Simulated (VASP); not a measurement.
Wanted: the native input for a VASP 6.6.1 run.

```
Task                   : single point
Functional             : PBE
Potentials or basis    : VASP PAW PBE potentials, release 64 (Ba_sv, Zn, S, O)
Cutoff                 : 520 eV
k mesh                 : 2 × 2 × 2
Occupations            : fermi-dirac, width 0.1 eV
Spin                   : no spin polarisation
Dipole correction      : no
Further INCAR settings : LREAL = Auto; ALGO = Normal; EDIFF = 1e-06; NBANDS = 78
```

The structure of Ba4Zn4S4O3 (a cell with a defect) lies in POSCAR:

```
Ba4Zn4S4O3
1.0
    8.0003640000      0.0000000000      0.0000000000
    2.0000910000     -6.4891510000      0.0000000000
    0.0000000000      0.0000000000     -6.1766100000
Ba Zn S O
4 4 4 3
Direct
    0.2069389763      0.2462197289      0.7506606375
    0.3320008870      0.7593424779      0.2502966838
    0.6618985644      0.2406558269      0.7505209168
    0.7929098544      0.7623340865      0.2499790338
    0.0249151711      0.8746339852      0.7488092983
    0.4484278409      0.1861545524      0.2505811440
    0.5500293186      0.8055839662      0.7502069906
    0.9559909731      0.1959901996      0.2518141829
    0.3371184152      0.6352670789      0.7501448205
    0.1520667645      0.3807379425      0.2505175169
    0.8432721724      0.6175262373      0.7498901501
    0.6621585231      0.3630468762      0.2504265285
    0.0258525648     -0.0868810111      0.2510033821
    0.4947540786      0.0100866816     -0.0069397291
    0.4944123012      0.0108598182      0.5084688850
```

One way to write it, as run:

INCAR

```
  PREC = Accurate
  ENCUT = 520
  EDIFF = 1E-6
  ISMEAR = -1
  SIGMA = 0.1
  LREAL = Auto
  LASPH = T
  NELM = 60
  ALGO = Normal
  ISIF = 2
  LWAVE = F
  LCHARG = F
  GGA = PE
  NBANDS = 78
```

KPOINTS

```
regular mesh
0
Gamma
  2 2 2
```

Potentials or basis: VASP PAW PBE potentials, release 64 (Ba_sv, Zn, S, O).

Command:

```bash
$ cat potpaw_PBE.64/Ba_sv/POTCAR potpaw_PBE.64/Zn/POTCAR potpaw_PBE.64/S/POTCAR potpaw_PBE.64/O/POTCAR > POTCAR
$ mpirun -np 1 vasp_std > vasp.out
```

It gave:

| Quantity | Value |
| --- | --- |
| Pressure | 4.7 GPa |
| Largest force | 0.286 eV/Å |
| Band gap on the k mesh | 0.95 eV, indirect (least direct gap 0.98 eV) |

Caveat: the k mesh is coarse (spacing up to 0.51 Å⁻¹), so the values aren't converged; spin-orbit coupling is left out, which moves the levels of the heavy elements.

Run time: 4.4 min on 1 thread of Intel(R) Xeon(R) Platinum 8559C (Emerald Rapids) (shared host), peak memory 0.44 GiB.
